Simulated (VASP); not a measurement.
# InPd with and without spin-orbit coupling

What does spin-orbit coupling change in InPd, and what does it cost? All runs use LDA. Left out of this account: 1 further run (fields: a reference on another mesh). The start is a computed cell from the Materials Project.

Method: LDA; plane waves and PAW (In_d, Pd), in the first sound run; inputs show where later runs differ, in VASP 6.6.1.

This is a report of a sequence of runs, with most program output left out.

### Step 1. Starting point

Symmetry: Pm-3m, No. 221, cubic system. The conventional cell has a = 3.272 Å, b = 3.272 Å, c = 3.272 Å, α = 90.00°, β = 90.00°, γ = 90.00°. Nearest to In lie 8 Pd at 2.83 Å. Nearest to Pd lie 8 In at 2.83 Å. Farther neighbours are not listed.

Coordinates:

```cif
data_structure
_symmetry_space_group_name_H-M 'Pm-3m'
_symmetry_Int_Tables_number 221
_cell_length_a 3.2719
_cell_length_b 3.2719
_cell_length_c 3.2719
_cell_angle_alpha 90.000
_cell_angle_beta 90.000
_cell_angle_gamma 90.000
_cell_volume 35.03
loop_
_atom_site_label
_atom_site_type_symbol
_atom_site_symmetry_multiplicity
_atom_site_Wyckoff_symbol
_atom_site_fract_x
_atom_site_fract_y
_atom_site_fract_z
_atom_site_occupancy
In1 In 1 a 0.00000 0.00000 0.00000 1
Pd1 Pd 1 b 0.50000 0.50000 0.50000 1
```

### Step 2. Band structure (LDA)

The mesh alone shows little of the dispersion and can miss band extrema, so KPOINTS_OPT adds a path through the symmetry points after the self-consistent cycle. LDA, the lowest rung, knows the local density alone.

INCAR

```
SYSTEM = InPd
PREC = Accurate
ENCUT = 400
EDIFF = 1E-06
NELM = 100
ISMEAR = -1
SIGMA = 0.05
LREAL = .FALSE.
ALGO = Normal
GGA = CA
NBANDS = 23
LASPH = .TRUE.
LORBIT = 11
LWAVE = .FALSE.
LCHARG = .FALSE.
KPAR = 2
```

POSCAR

```
InPd
1.0
    3.2718847800      0.0000000000      0.0000000000
    0.0000000000      3.2718847800      0.0000000000
    0.0000000000      0.0000000000      3.2718847800
In Pd
1 1
Direct
    0.0000000000      0.0000000000      0.0000000000
    0.5000000000      0.5000000000      0.5000000000
```

KPOINTS

```
Automatic mesh
0
Gamma
10 10 10
0 0 0
```

KPOINTS_OPT

```
Line mode
16
Line-mode
Reciprocal
  0.00000000   0.00000000   0.00000000 GAMMA
  0.00000000   0.50000000   0.00000000 X

  0.00000000   0.50000000   0.00000000 X
  0.50000000   0.50000000   0.00000000 M

  0.50000000   0.50000000   0.00000000 M
  0.00000000   0.00000000   0.00000000 GAMMA

  0.00000000   0.00000000   0.00000000 GAMMA
  0.50000000   0.50000000   0.50000000 R

  0.50000000   0.50000000   0.50000000 R
  0.00000000   0.50000000   0.00000000 X

  0.50000000   0.50000000   0.00000000 M
  0.50000000   0.50000000   0.50000000 R
```

The projector-augmented-wave data sets are In_d and Pd (LDA family, release 64).

The run is started by

```sh
$ mpirun -np 2 vasp_std
```

Wall time 15 s (2 MPI ranks of Intel Xeon 6975P-C (Granite Rapids), shared host); peak memory 0.31 GiB; 29 s of CPU time.

This run has no spin polarisation. Its electron count is odd, so without a moment it is a metal by construction. Spin-orbit coupling is off here; with elements this heavy it splits and shifts levels by tenths of an eV or more. At this level the cell is under a tension of 6.5 GPa, so at these settings it is away from equilibrium.

This step gave:

```yaml
scf_cycles: 12
electrons: 23
bands: 23
irreducible_k_points: 56
symmetry_operations: 48
free_energy_toten: -10.77 eV
energy_at_zero_smearing: -10.76 eV
fermi_energy: 10.31 eV
pressure: -6.505 GPa
metallic: yes
```

Electronic bands along the path, in eV, zero at the Fermi level; # counts the bands kept:

```tsv
point	#3	#4	#5	#6	#7	#8	#9	#10
Γ	-3.90	-2.36	-2.36	-2.36	4.06	4.06	4.06	9.18
0.47 of the way	-3.89	-2.87	-2.87	-2.40	0.61	5.64	5.64	9.84
X	-3.89	-3.36	-3.36	-2.44	-1.21	9.38	9.38	9.91
0.53 of the way	-3.42	-3.04	-2.96	-2.63	-1.24	3.79	5.06	9.32
M	-2.77	-2.77	-2.42	-2.42	-1.78	1.32	2.35	9.24
0.53 of the way	-3.61	-3.26	-2.91	-2.56	1.32	2.14	6.78	9.46
Γ	-3.90	-2.36	-2.36	-2.36	4.06	4.06	4.06	9.18
0.47 of the way	-3.70	-3.01	-2.99	-2.99	2.57	2.71	2.71	9.99
R	-4.97	-1.74	-1.74	-0.32	3.72	3.72	3.72	4.31
0.47 of the way	-4.18	-2.91	-2.55	-1.16	-0.70	3.28	5.23	5.83
X	-3.89	-3.36	-3.36	-2.44	-1.21	9.38	9.38	9.91
jump to M	-2.77	-2.77	-2.42	-2.42	-1.78	1.32	2.35	9.24
0.53 of the way	-4.44	-2.66	-1.75	0.46	0.46	0.67	2.64	5.80
R	-4.97	-1.74	-1.74	-0.32	3.72	3.72	3.72	4.31
```

Of the projections kept (In, Pd), the largest for each band there; the rest of the weight can lie on other orbitals:

```tsv
point	#3	#4	#5	#6	#7	#8	#9	#10
Γ	Pd 0.97	Pd 0.99	Pd 0.99	Pd 0.99	In 0.63	In 0.63	In 0.63	Pd 0.53
X	Pd 1.00	Pd 0.95	Pd 0.95	Pd 1.00	Pd 0.95	In 0.71	In 0.71	In 1.00
M	Pd 0.97	Pd 0.97	In 0.59	In 0.59	Pd 1.00	Pd 0.60	Pd 0.87	In 1.00
Γ	Pd 0.97	Pd 0.99	Pd 0.99	Pd 0.99	In 0.63	In 0.63	In 0.63	Pd 0.53
R	Pd 0.82	Pd 1.00	Pd 1.00	In 1.00	Pd 0.73	Pd 0.73	Pd 0.73	Pd 0.54
X	Pd 1.00	Pd 0.95	Pd 0.95	Pd 1.00	Pd 0.95	In 0.71	In 0.71	In 1.00
```

There is no gap at this level.

### Step 3. Band structure (LDA + SOC)

This step: LDA, spin-orbit coupling; plane waves and PAW (In_d, Pd) (VASP 6.6.1).

Levels along the symmetry lines show where the bands peak and cross; KPOINTS_OPT computes them in the converged potential. Spin-orbit coupling needs spinors and the noncollinear program, where each band holds one electron.

INCAR, as its differences from that of step 2:

```diff
@@ -10,4 +10,9 @@
 GGA = CA
-NBANDS = 23
+LNONCOLLINEAR = .TRUE.
+MAGMOM = 0 0 0 0 0 0
+NBANDS = 34
+GGA_COMPAT = .FALSE.
 LASPH = .TRUE.
+LSORBIT = .TRUE.
+LMAXMIX = 4
 LORBIT = 11
```

POSCAR is that of step 2.

KPOINTS is that of step 2.

KPOINTS_OPT is that of step 2.

The run is started by

```sh
$ mpirun -np 2 vasp_ncl
```

It took 50 s on 2 MPI ranks; peak memory 0.5 GiB.

At this level the cell is under a tension of 6.6 GPa, so at these settings it is away from equilibrium.

This step gave:

| Property | Result |
| --- | --- |
| bands | 34 |
| free energy (TOTEN) | -10.84 eV |
| energy at zero smearing | -10.83 eV |
| Fermi energy | 10.32 eV |
| pressure | -6.586 GPa |

On-site spin-orbit energy by atom:

```tsv
atom	on-site spin-orbit energy (eV)
In1	-0.0744
Pd2	-0.0642
```

Electronic bands along the path, in eV, zero at the Fermi level; # counts the bands kept:

```tsv
point	#7	#8	#11	#12	#13	#14	#15	#16
Γ	-2.45	-2.45	-2.17	-2.17	3.55	3.55	4.30	4.30
0.47 of the way	-2.97	-2.97	-2.36	-2.36	0.60	0.60	5.38	5.38
X	-3.50	-3.50	-2.42	-2.42	-1.20	-1.20	9.05	9.05
0.53 of the way	-3.12	-3.12	-2.58	-2.58	-1.23	-1.23	3.78	3.78
M	-2.72	-2.72	-2.38	-2.38	-1.78	-1.78	1.33	1.33
0.53 of the way	-3.30	-3.30	-2.53	-2.53	1.30	1.30	2.14	2.14
Γ	-2.45	-2.45	-2.17	-2.17	3.55	3.55	4.30	4.30
0.47 of the way	-3.26	-3.26	-2.85	-2.85	2.50	2.50	2.68	2.68
R	-1.75	-1.75	-0.32	-0.32	3.47	3.47	3.84	3.84
0.47 of the way	-2.96	-2.96	-1.16	-1.16	-0.70	-0.70	3.26	3.26
X	-3.50	-3.50	-2.42	-2.42	-1.20	-1.20	9.05	9.05
jump to M	-2.72	-2.72	-2.38	-2.38	-1.78	-1.78	1.33	1.33
0.53 of the way	-2.67	-2.67	0.43	0.43	0.45	0.45	0.69	0.69
R	-1.75	-1.75	-0.32	-0.32	3.47	3.47	3.84	3.84
```

Of the projections kept (In, Pd), the largest for each band there; the rest of the weight can lie on other orbitals:

```tsv
point	#7	#8	#11	#12	#13	#14	#15	#16
Γ	Pd 0.99	Pd 0.99	Pd 0.99	Pd 0.99	In 0.63	In 0.63	In 0.63	In 0.63
X	Pd 0.95	Pd 0.95	Pd 1.00	Pd 1.00	Pd 0.95	Pd 0.95	In 0.71	In 0.71
M	Pd 0.97	Pd 0.97	In 0.57	In 0.57	Pd 1.00	Pd 1.00	Pd 0.60	Pd 0.60
Γ	Pd 0.99	Pd 0.99	Pd 0.99	Pd 0.99	In 0.63	In 0.63	In 0.63	In 0.63
R	Pd 1.00	Pd 1.00	In 1.00	In 1.00	Pd 0.74	Pd 0.74	Pd 0.73	Pd 0.73
X	Pd 0.95	Pd 0.95	Pd 1.00	Pd 1.00	Pd 0.95	Pd 0.95	In 0.71	In 0.71
```

There is no gap at this level. Without the coupling there was no gap either. The run took 3.3 times the core time, with 34 spinor bands against 23.

### Step 4. Total and projected DOS (LDA)

This step: LDA; plane waves and PAW (In_d, Pd) (VASP 6.6.1).

Here the states are counted by energy and projected on the atoms.

INCAR

```
SYSTEM = InPd
PREC = Accurate
ENCUT = 400
EDIFF = 1E-06
NELM = 100
ISMEAR = -5
SIGMA = 0.05
LREAL = .FALSE.
ALGO = Normal
GGA = CA
NBANDS = 23
LASPH = .TRUE.
LORBIT = 11
LWAVE = .FALSE.
LCHARG = .FALSE.
KPAR = 2
NEDOS = 2001
```

POSCAR is that of step 3.

KPOINTS is that of step 3.

The run is started by

```sh
$ mpirun -np 2 vasp_std
```

Elapsed: 9.4 s, on 2 MPI ranks; peak memory 0.27 GiB; 17 s of CPU time.

With tetrahedra the forces and stress of a metal are not exact derivatives of the energy.

This step gave:

```
bands                  : 23
free energy (TOTEN)    : -10.77 eV
Fermi energy           : 10.25 eV
pressure               : -6.645 GPa
DOS at the Fermi level : 0.8421 states/eV/cell
```

The density of states has structure finer than the step of the table below, so its rows give means over 1 eV, whole bins alone (the curve runs from -12.0 to 7.95 eV). Peaks (eV: height): total -3.8: 5.51, -3.1: 6.80, -2.9: 5.33, -2.5: 7.27; Pd d -3.8: 4.43, -3.1: 5.70, -2.9: 4.61, -2.5: 6.53; In p -4.3: 0.357, -3.7: 0.215, -3.1: 0.238, 6.1: 0.269; Pd p -3.6: 0.0937, -3.1: 0.109, -2.5: 0.0823, 3.9: 0.162; In s -6.6: 0.396, 0.0: 0.156, 1.7: 0.191.

States under -12.0 eV and over 8.0 eV are left out. Density of states against energy, zero at the Fermi level; means over each step; values in states/eV/cell:

```tsv
energy (eV)	total	Pd d	In p	Pd p	In s	Pd s
-11	0	0	0	0	0	0
-10	0.0548	4.7e-5	6.8e-4	7.8e-4	0.0220	0.0120
-9	0.217	0.00224	0.00652	0.00782	0.0845	0.0410
-8	0.351	0.0152	0.0158	0.0210	0.133	0.0485
-7	0.709	0.100	0.0270	0.0523	0.275	0.0421
-6	0.641	0.226	0.0326	0.0237	0.193	0.0136
-5	0.591	0.267	0.0881	0.0172	0.0199	0.0538
-4	3.03	2.10	0.250	0.0708	0.0190	0.0751
-3	4.23	3.60	0.133	0.0661	0.00958	0.0233
-2	1.84	1.55	0.0468	0.0515	0.0129	0.0175
-1	0.901	0.538	0.0895	0.0587	0.0276	0.0535
0	0.761	0.320	0.101	0.0690	0.0719	0.0468
1	0.473	0.139	0.0795	0.0532	0.0531	0.0337
2	0.773	0.198	0.112	0.0710	0.158	0.0526
3	0.770	0.144	0.121	0.0730	0.115	0.107
4	0.851	0.126	0.169	0.121	0.0622	0.0984
5	0.876	0.137	0.226	0.109	0.0385	0.0800
6	0.894	0.123	0.240	0.105	0.0272	0.0881
7	0.836	0.101	0.218	0.112	0.0191	0.0701
```

Of the states within 0.3 eV of the Fermi level, the largest shares in the PAW spheres are Pd d 41 %, In p 13 % and In s 12 %. The rest lies in smaller channels or between the spheres.

### Step 5. Density of states (LDA + SOC)

This step: LDA, spin-orbit coupling; plane waves and PAW (In_d, Pd) (VASP 6.6.1).

INCAR, as its differences from that of step 4:

```diff
@@ -10,4 +10,9 @@
 GGA = CA
-NBANDS = 23
+LNONCOLLINEAR = .TRUE.
+MAGMOM = 0 0 0 0 0 0
+NBANDS = 34
+GGA_COMPAT = .FALSE.
 LASPH = .TRUE.
+LSORBIT = .TRUE.
+LMAXMIX = 4
 LORBIT = 11
```

POSCAR is that of step 4.

KPOINTS is that of step 4.

The run is started by

```sh
$ mpirun -np 2 vasp_ncl
```

It took 25 s on 2 MPI ranks; peak memory 0.42 GiB; 47 s of CPU time.

At this level the cell is under a tension of 6.7 GPa, so at these settings it is away from equilibrium.

This step gave:

| Item | Value |
| --- | --- |
| SCF cycles | 13 |
| bands | 34 |
| free energy (TOTEN) | -10.84 eV |
| pressure | -6.709 GPa |
| DOS at the Fermi level | 0.8460 states/eV/cell |

On-site spin-orbit energy by atom:

```tsv
atom	on-site spin-orbit energy (eV)
In1	-0.0743
Pd2	-0.0644
```

The density of states has structure finer than the step of the table below, so its rows give means over 1 eV, whole bins alone (the curve runs from -12.0 to 4.13 eV). Peaks (eV: height): total -3.8: 5.65, -3.2: 6.10, -2.8: 5.19, -2.5: 7.05; Pd d -3.8: 4.57, -3.2: 5.03, -2.8: 4.50, -2.5: 6.27; In p -4.2: 0.355, -3.2: 0.243, -2.8: 0.143, 3.9: 0.194; Pd p -3.7: 0.0928, -3.2: 0.112, -2.5: 0.0944, 3.9: 0.162; In s -6.6: 0.393, 0.0: 0.149, 1.7: 0.189.

States under -12.0 eV and over 4.1 eV are left out. Density of states against energy, zero at the Fermi level; means over each step; values in states/eV/cell:

```tsv
energy (eV)	total	Pd d	In p	Pd p	In s	Pd s
-11	0	0	0	0	0	0
-10	0.0554	4.8e-5	6.9e-4	8.0e-4	0.0222	0.0122
-9	0.218	0.00224	0.00654	0.00780	0.0846	0.0411
-8	0.353	0.0154	0.0159	0.0211	0.134	0.0486
-7	0.714	0.102	0.0272	0.0526	0.276	0.0423
-6	0.639	0.227	0.0327	0.0235	0.191	0.0136
-5	0.630	0.292	0.0927	0.0180	0.0199	0.0554
-4	3.09	2.17	0.244	0.0697	0.0186	0.0731
-3	3.97	3.36	0.133	0.0656	0.0108	0.0238
-2	2.00	1.68	0.0525	0.0538	0.0137	0.0186
-1	0.902	0.543	0.0884	0.0583	0.0270	0.0530
0	0.767	0.326	0.102	0.0696	0.0715	0.0467
1	0.477	0.141	0.0806	0.0543	0.0520	0.0329
2	0.786	0.202	0.116	0.0734	0.159	0.0515
3	0.760	0.142	0.119	0.0713	0.114	0.106
```

The DOS at the Fermi level goes from 0.842 to 0.846 states/eV/cell, a number that is sensitive to the mesh. The run took 2.7 times the core time, with 34 spinor bands against 23. Of the states within 0.3 eV of the Fermi level, the largest shares in the PAW spheres are Pd d 42 %, In p 13 % and In s 11 %. The rest lies in smaller channels or between the spheres.

### Step 6. Full relaxation (LDA)

This step: LDA; plane waves and PAW (In_d, Pd) (VASP 6.6.1).

Last, the cell itself: ISIF = 3 frees volume, shape and positions, first without the coupling.

INCAR

```
SYSTEM = InPd
PREC = Accurate
ENCUT = 400
EDIFF = 1E-06
NELM = 100
ISMEAR = -1
SIGMA = 0.05
LREAL = .FALSE.
ALGO = Normal
GGA = CA
NBANDS = 17
LASPH = .TRUE.
LORBIT = 11
LWAVE = .FALSE.
LCHARG = .FALSE.
KPAR = 2
IBRION = 2
NSW = 60
ISIF = 3
EDIFFG = -0.01
```

POSCAR is that of step 5.

KPOINTS is that of step 5.

The run is started by

```sh
$ mpirun -np 2 vasp_std
```

The job ended after 19 s (2 MPI ranks; peak memory 0.27 GiB).

The run keeps the 48 symmetry operations of its start, so it cannot find a distortion of lower symmetry.

Step by step:

```tsv
step	energy less that of the first step (eV)	largest force (eV/Å)	pressure (GPa)	volume (Å³)
1	0.0000	0.0000	-6.51	35.03
2	0.0165	0.0000	9.88	31.54
3	-0.0360	0.0000	-0.10	33.37
4	-0.0360	0.0000	0.10	33.34
5	-0.0360	0.0000	-0.21	33.38
6	-0.0360	0.0000	0.03	33.35
```

```tsv
conventional cell, symmetrised	before	after	change
a (Å)	3.272	3.219	-1.6 %
b (Å)	3.272	3.219	-1.6 %
c (Å)	3.272	3.219	-1.6 %
volume (Å³/atom)	17.51	16.67	-4.8 %
```

The relaxed structure:

```
In Pd
1.0
     3.21882    0.00000    0.00000
     0.00000    3.21882    0.00000
     0.00000    0.00000    3.21882
In Pd
1 1
Direct
  0.00000 0.00000 0.00000
  0.50000 0.50000 0.50000
```

This step gave:

```
bands                           : 17
free energy (TOTEN)             : -10.80 eV
energy at zero smearing         : -10.80 eV
Fermi energy                    : 11.16 eV
pressure                        : 0.03109 GPa
SCF cycles over all ionic steps : 45
```

It ends with forces that vanish by symmetry and a pressure of 0.03 GPa.

### Step 7. Relaxing cell and atoms (LDA + SOC)

This step: LDA, spin-orbit coupling; plane waves and PAW (In_d, Pd) (VASP 6.6.1).

The same relaxation with spinors and spin-orbit coupling.

INCAR, as its differences from that of step 6:

```diff
@@ -10,4 +10,9 @@
 GGA = CA
-NBANDS = 17
+LNONCOLLINEAR = .TRUE.
+MAGMOM = 0 0 0 0 0 0
+NBANDS = 34
+GGA_COMPAT = .FALSE.
 LASPH = .TRUE.
+LSORBIT = .TRUE.
+LMAXMIX = 4
 LORBIT = 11
```

POSCAR is that of step 6.

KPOINTS is that of step 6.

The run is started by

```sh
$ mpirun -np 2 vasp_ncl
```

The job ended after 64 s (2 MPI ranks; peak memory 0.43 GiB).

Relaxation path:

```tsv
step	energy less that of the first step (eV)	largest force (eV/Å)	pressure (GPa)	volume (Å³)
1	0.0000	0.0000	-6.59	35.03
2	0.0175	0.0000	10.10	31.50
3	-0.0367	0.0000	-0.08	33.35
```

```tsv
conventional cell, symmetrised	before	after	change
a (Å)	3.272	3.219	-1.6 %
b (Å)	3.272	3.219	-1.6 %
c (Å)	3.272	3.219	-1.6 %
volume (Å³/atom)	17.51	16.68	-4.8 %
```

The relaxed structure:

```cif
data_structure
_symmetry_space_group_name_H-M 'P 1'
_symmetry_Int_Tables_number 1
_cell_length_a 3.2189
_cell_length_b 3.2189
_cell_length_c 3.2189
_cell_angle_alpha 90.000
_cell_angle_beta 90.000
_cell_angle_gamma 90.000
_cell_volume 33.35
loop_
_atom_site_label
_atom_site_type_symbol
_atom_site_fract_x
_atom_site_fract_y
_atom_site_fract_z
_atom_site_occupancy
In1 In 0.00000 0.00000 0.00000 1
Pd2 Pd 0.50000 0.50000 0.50000 1
```

This step gave:

* bands: 34
* free energy (TOTEN): -10.87 eV
* energy at zero smearing: -10.87 eV
* pressure: -0.07714 GPa
* SCF cycles over all ionic steps: 30

On-site spin-orbit energy by atom:

```tsv
atom	on-site spin-orbit energy (eV)
In1	-0.0759
Pd2	-0.0641
```

The cell ends at 16.68 Å³/atom, under 0.05 % from the run without the coupling. The run took 3.4 times the core time, with 34 spinor bands against 17.

The cell shrank by 4.8 % in volume.

### Step 8. The runs together

```
                               quantity  without  with spin-orbit coupling
                               gap (eV)     none                      none
                    core minutes, bands     0.51                       1.7
DOS at the Fermi level (states/eV/cell)    0.842                     0.846
                      core minutes, DOS     0.31                      0.83
               relaxed volume (Å³/atom)    16.67                     16.68
               core minutes, relaxation     0.63                       2.1
```

### Step 9. Results

```
gap (eV), without → with                                : none → none
DOS at the Fermi level (states/eV/cell), without → with : 0.842 → 0.846
relaxed volume (Å³/atom), without → with                : 16.67 → 16.68
```

What this shows: InPd has no gap with or without spin-orbit coupling. The relaxed volume moves by under 0.05 %. The spinor runs cost 2.7 to 3.4 times as much, on a shared host. With an odd electron count and no spin the cell is a metal by construction.

[Lines on the potential files, build, host, timing and source positions are cut from VASP's logs without a mark.]

[Logs are printed without paths, hosts, clocks, repeated set-up lines and the standing remarks that a program may print on its own settings, such as how far it seeks lower states.]

[Hosts, paths, dates, database ids (printed as entryN), source tags and the programs' standing remarks are cut or masked in the printed files.]

[A measured line is paired with the nearest computed mode of its activity, which favours agreement.]

[In band tables of VASP the shares of atoms and orbitals are scaled to a sum of 1 inside the atoms' spheres.]
